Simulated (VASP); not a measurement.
# LaHg2 (P-3m1) in VASP: notebook, part 2 of 2

VASP 6.6.1. The steps go on from the part before.

### Step 4. Single point, PBEsol (equal xx and yy strain of +1 %)

INCAR reads:

```
ALGO = Normal
EDIFF = 1E-7
ENCUT = 520
GGA = PS
ISIF = 2
ISMEAR = -1
LASPH = T
LCHARG = F
LREAL = F
LWAVE = F
NBANDS = 24
NELM = 80
PREC = Accurate
SIGMA = 0.03
```

KPOINTS reads:

```
k-points
0
Gamma
  10 10 11
```

POSCAR reads:

```
LaHg2
1.0
    5.0096017482      0.0000000000      0.0000000000
   -2.5048008740      4.3384423767      0.0000000000
    0.0000000000      0.0000000000      3.6500000000
La Hg
1 2
Direct
    0.0000000000      0.0000000000      0.0000000000
    0.3333333333      0.6666666667      0.4500000000
    0.6666666667      0.3333333333      0.5500000000
```

Potentials or basis: VASP PAW PBE potentials, release 64 (La, Hg).

Command:

```bash
$ cat potpaw_PBE.64/La/POTCAR potpaw_PBE.64/Hg/POTCAR > POTCAR
$ mpirun -np 1 vasp_std > vasp.out
```

OUTCAR:

```text
EDIFF = 1E-7
   ENCUT = 520
   GGA = PS
   ISIF = 2
   ISMEAR = -1
   LASPH = T
   LREAL = F
   NELM = 80
   PREC = Accurate

 ion  position               nearest neighbor table
   1  0.000  0.000  0.000-   2 3.33   3 3.33   2 3.33   3 3.33   3 3.33   2 3.33   3 3.52   2 3.52
                             2 3.52   3 3.52   3 3.52   2 3.52
   2  0.333  0.667  0.450-   3 2.92   3 2.92   3 2.92   1 3.33   1 3.33   1 3.33   1 3.52   1 3.52
                             1 3.52
   3  0.667  0.333  0.550-   2 2.92   2 2.92   2 2.92   1 3.33   1 3.33   1 3.33   1 3.52   1 3.52
                             1 3.52
[... 840 lines left out ...]
     24       7.4093      0.00000

 [... further k-points ...]
[... 5 lines left out ...]
  --------------------------------------------------------------------------------------
  -------------------------------------------------------------------------------------
  Total       -0.8921371     -0.8921371     -1.1410898     -0.0000000      0.0000000     -0.0000000
  in kB      -18.0182367    -18.0182367    -23.0462633     -0.0000000      0.0000000     -0.0000000
  external PRESSURE =     -19.6942456 kB  Pullay stress =       0.0000000 kB

 VOLUME and BASIS-vectors are now :
 -----------------------------------------------------------------------------
  energy-cutoff  :      520.00
  volume of cell :       79.33
      direct lattice vectors                 reciprocal lattice vectors
     5.009601748  0.000000000  0.000000000     0.199616666  0.115248736  0.000000000
    -2.504800874  4.338442377  0.000000000     0.000000000  0.230497472  0.000000000
     0.000000000  0.000000000  3.650000000     0.000000000  0.000000000  0.273972603

 POSITION                                       TOTAL-FORCE (eV/Angst)
 -----------------------------------------------------------------------------------
      0.00000      0.00000      0.00000        -0.000000      0.000000      0.000000
     -0.00000      2.89229      1.64250        -0.000000      0.000000      0.266643
      2.50480      1.44615      2.00750         0.000000      0.000000     -0.266643
 -----------------------------------------------------------------------------------
    total drift:                                0.000000     -0.000000      0.000000

  FREE ENERGIE OF THE ION-ELECTRON SYSTEM (eV)
  ---------------------------------------------------
  free  energy   TOTEN  =        -8.1647666871 eV

  energy  without entropy=       -8.1570703663  energy(sigma->0) =       -8.16091853
```

OSZICAR:

```text
N       E                     dE             d eps       ncg     rms          rms(c)
DAV:   1     0.311240944300E+03    0.31124E+03   -0.14614E+04  6216   0.204E+03
DAV:   2     0.358411206813E+02   -0.27540E+03   -0.24173E+03  7096   0.334E+02
DAV:   3    -0.591301780239E+01   -0.41754E+02   -0.40347E+02  8160   0.138E+02
DAV:   4    -0.911550286964E+01   -0.32025E+01   -0.29944E+01 10224   0.325E+01
DAV:   5    -0.922102504796E+01   -0.10552E+00   -0.10499E+00  7696   0.574E+00    0.608E+00
DAV:   6    -0.820071341141E+01    0.10203E+01   -0.77751E+00 10280   0.210E+01    0.497E+00
DAV:   7    -0.818356095699E+01    0.17152E-01   -0.39964E-01  8768   0.652E+00    0.278E+00
DAV:   8    -0.816648776452E+01    0.17073E-01   -0.12546E-01  8920   0.240E+00    0.309E-01
DAV:   9    -0.816453748234E+01    0.19503E-02   -0.91105E-03  9648   0.762E-01    0.172E-01
DAV:  10    -0.816428335491E+01    0.25413E-03   -0.66543E-03 10000   0.534E-01    0.724E-02
DAV:  11    -0.816450432241E+01   -0.22097E-03   -0.75555E-04  9352   0.120E-01    0.604E-02
DAV:  12    -0.816471376493E+01   -0.20944E-03   -0.87917E-04  8856   0.150E-01    0.274E-02
DAV:  13    -0.816475940855E+01   -0.45644E-04   -0.41177E-04 10328   0.961E-02    0.118E-02
DAV:  14    -0.816476635513E+01   -0.69466E-05   -0.11772E-04  8776   0.521E-02    0.342E-03
DAV:  15    -0.816476671739E+01   -0.36226E-06   -0.87689E-06  9736   0.212E-02    0.202E-03
DAV:  16    -0.816476673528E+01   -0.17891E-07   -0.10448E-06  9096   0.538E-03    0.700E-04
DAV:  17    -0.816476668709E+01    0.48191E-07   -0.60875E-08  5280   0.212E-03
   1 F= -.81647667E+01 E0= -.81609185E+01  d E =-.769632E-02
```

Wall time 3.2 min (1 thread of AMD EPYC 9R45 (Zen 5), shared host); peak memory 0.37 GiB.

What came out:

* Free energy: -8.1648 eV
* Pressure: -2.0 GPa
* Largest force: 0.267 eV/Å
* Band gap on the k mesh: zero (an odd number of electrons rules out a gap without spin polarisation)

Forces in eV/Å, atoms in the order of the input:
```
La   0.000  0.000  0.000
Hg   0.000  0.000  0.267
Hg   0.000  0.000 -0.267
```

Levels at points of the mesh, in eV from the Fermi level:
```
           k point  band 13  band 14  band 15  band 16  band 17  band 18  band 19  band 20  band 21  band 22
(0.00, 0.00, 0.00)    -6.93    -6.69    -6.69    -0.99    -0.99    -0.60    -0.22     1.56     1.56     1.78
(0.50, 0.00, 0.00)    -6.66    -6.54    -5.21    -5.11    -0.49    -0.03     1.55     1.63     1.76     1.79
```

Caveat: the cell differs from its parent crystal (equal xx and yy strain of +1 %); the PAW data sets were made with another functional, which shifts forces and pressure a little; spin-orbit coupling is left out, which moves the levels of the heavy elements.

### Step 5. Single point, PBEsol (equal xx and yy strain of +2 %)

INCAR reads:

```
  PREC = Accurate
  ENCUT = 520
  EDIFF = 1E-6
  ISMEAR = -1
  SIGMA = 0.03
  LREAL = F
  LASPH = T
  NELM = 60
  ALGO = Normal
  ISIF = 2
  LWAVE = F
  LCHARG = F
  GGA = PS
  NBANDS = 24
```

KPOINTS reads:

```
regular mesh
0
Gamma
  10 10 11
```

POSCAR reads:

```
LaHg2
1.0
    5.0592017655      0.0000000000      0.0000000000
   -2.5296008827      4.3813972517      0.0000000000
    0.0000000000      0.0000000000      3.6500000000
La Hg
1 2
Direct
    0.0000000000      0.0000000000      0.0000000000
    0.3333333333      0.6666666667      0.4500000000
    0.6666666667      0.3333333333      0.5500000000
```

Command:

```bash
$ cat potpaw_PBE.64/La/POTCAR potpaw_PBE.64/Hg/POTCAR > POTCAR
$ mpirun -np 1 vasp_std > vasp.out
```

Run time: 3.1 min. Hardware: 1 thread of AMD EPYC 9R45 (Zen 5), shared host; peak memory 0.37 GiB.

It converged, with:

```
Free energy            : -8.1400 eV
Pressure               : -3.2 GPa
Largest force          : 0.255 eV/Å
Band gap on the k mesh : zero (an odd number of electrons rules out a gap without spin polarisation)
```

Forces in eV/Å, atoms in the order of the input:
```
La   0.000  0.000  0.000
Hg   0.000  0.000  0.255
Hg   0.000  0.000 -0.255
```

Stress tensor (GPa, compression positive):
```
-3.31  0.00  0.00
 0.00 -3.31  0.00
 0.00  0.00 -2.96
```

Levels at points of the mesh, in eV from the Fermi level:
| k point | band 15 | band 16 | band 17 | band 18 | band 19 | band 20 |
| --- | --- | --- | --- | --- | --- | --- |
| (0.00, 0.00, 0.00) | -6.65 | -0.98 | -0.98 | -0.70 | -0.24 | 1.51 |
| (0.50, 0.00, 0.00) | -5.17 | -5.12 | -0.52 | -0.05 | 1.50 | 1.57 |

Caveat: the cell differs from its parent crystal (equal xx and yy strain of +2 %); the cell stands under tension; the PAW data sets were made with another functional, which shifts forces and pressure a little; spin-orbit coupling is left out, which moves the levels of the heavy elements.

### Step 6. Overview

```tsv
cell	gap on the mesh (eV)	pressure (GPa)	largest force (eV/Å)
a = 4.861, b = 4.861, c = 3.650 Å, angles 90.0, 90.0, 120.0°, 3 atoms	none	2.9	0.29
a = 4.910, b = 4.910, c = 3.650 Å, angles 90.0, 90.0, 120.0°, 3 atoms	none	1.1	0.29
a = 5.010, b = 5.010, c = 3.650 Å, angles 90.0, 90.0, 120.0°, 3 atoms	none	-2.0	0.27
a = 5.059, b = 5.059, c = 3.650 Å, angles 90.0, 90.0, 120.0°, 3 atoms	none	-3.2	0.26
```

Alike in all rows: task single point; level PBEsol; potentials or basis VASP PAW PBE potentials, release 64 (La, Hg); no spin polarisation; k mesh 10 × 10 × 11; cutoff (eV) 520; smearing fermi-dirac 0.03 eV.

Caveats: the PAW data sets were made with another functional, which shifts forces and pressure a little; spin-orbit coupling is left out, which moves the levels of the heavy elements; the cell stands under tension (at least some runs).

Absolute energies hang on the potentials; compare differences alone.
